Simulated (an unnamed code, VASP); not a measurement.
# Si: VASP beside the unnamed code

```
Si
1.0
     3.72613    0.00000    0.00000
    -1.86307    3.22692    0.00000
     0.00000    0.00000    6.79870
Si
4
Direct
  0.33333 0.66667 0.05822
  0.66667 0.33333 0.55822
  0.33333 0.66667 0.44178
  0.66667 0.33333 0.94178
```

Alike in both runs: task single point; functional PBE; k mesh 12 × 12 × 6; occupations gaussian, width 0.05 eV; no spin polarisation.

|  | VASP | unnamed code |
| --- | --- | --- |
| version | VASP 6.6.1 | unnamed code |
| potentials or method | VASP PAW PBE potentials, release 64 (Si) | scalar-relativistic, plane waves, PAW |
| plane-wave cutoff (eV) | 520 | 420 |
| valence electrons in the cell | 16 | 16 |

```csv
,VASP,unnamed code,unnamed code less VASP
gap on the k mesh at the Fermi level (eV),0.68,0.68,+0.003
least direct gap on the mesh (eV),0.70,0.70,0.000
pressure (GPa),2.2,2.3,+0.05
largest component of the traceless stress (GPa),13.55,13.54,-0.010
rms of the force components (eV/Å),0.730,0.734,+0.0039
```

Atom by atom the forces differ by 0.004 eV/Å (rms over components).

Caveats: forces of over 1 eV/Å show positions far from the minimum, so gaps and moduli don't describe the material at rest. A k mesh can miss the band edges.

Run times:

|  | VASP | unnamed code |
| --- | --- | --- |
| wall time | not given | 4.2 s |
| run on | 1 core | 2 threads |
| processor | Intel Xeon 6975P-C (Granite Rapids) | Arm Neoverse N1 |
| launch command | `mpirun -np 1 vasp_std > vasp.out` | `dft run input.yaml --threads 2 --pin off --max-ram 4096MiB --backend cpu --events-out ev --progress --plain --runs-dir out` |

Each time is that of a single run on a shared host, so it is rough. A time includes anything else that the run computed. The unnamed code was a development build. These times show the scale of the cost.
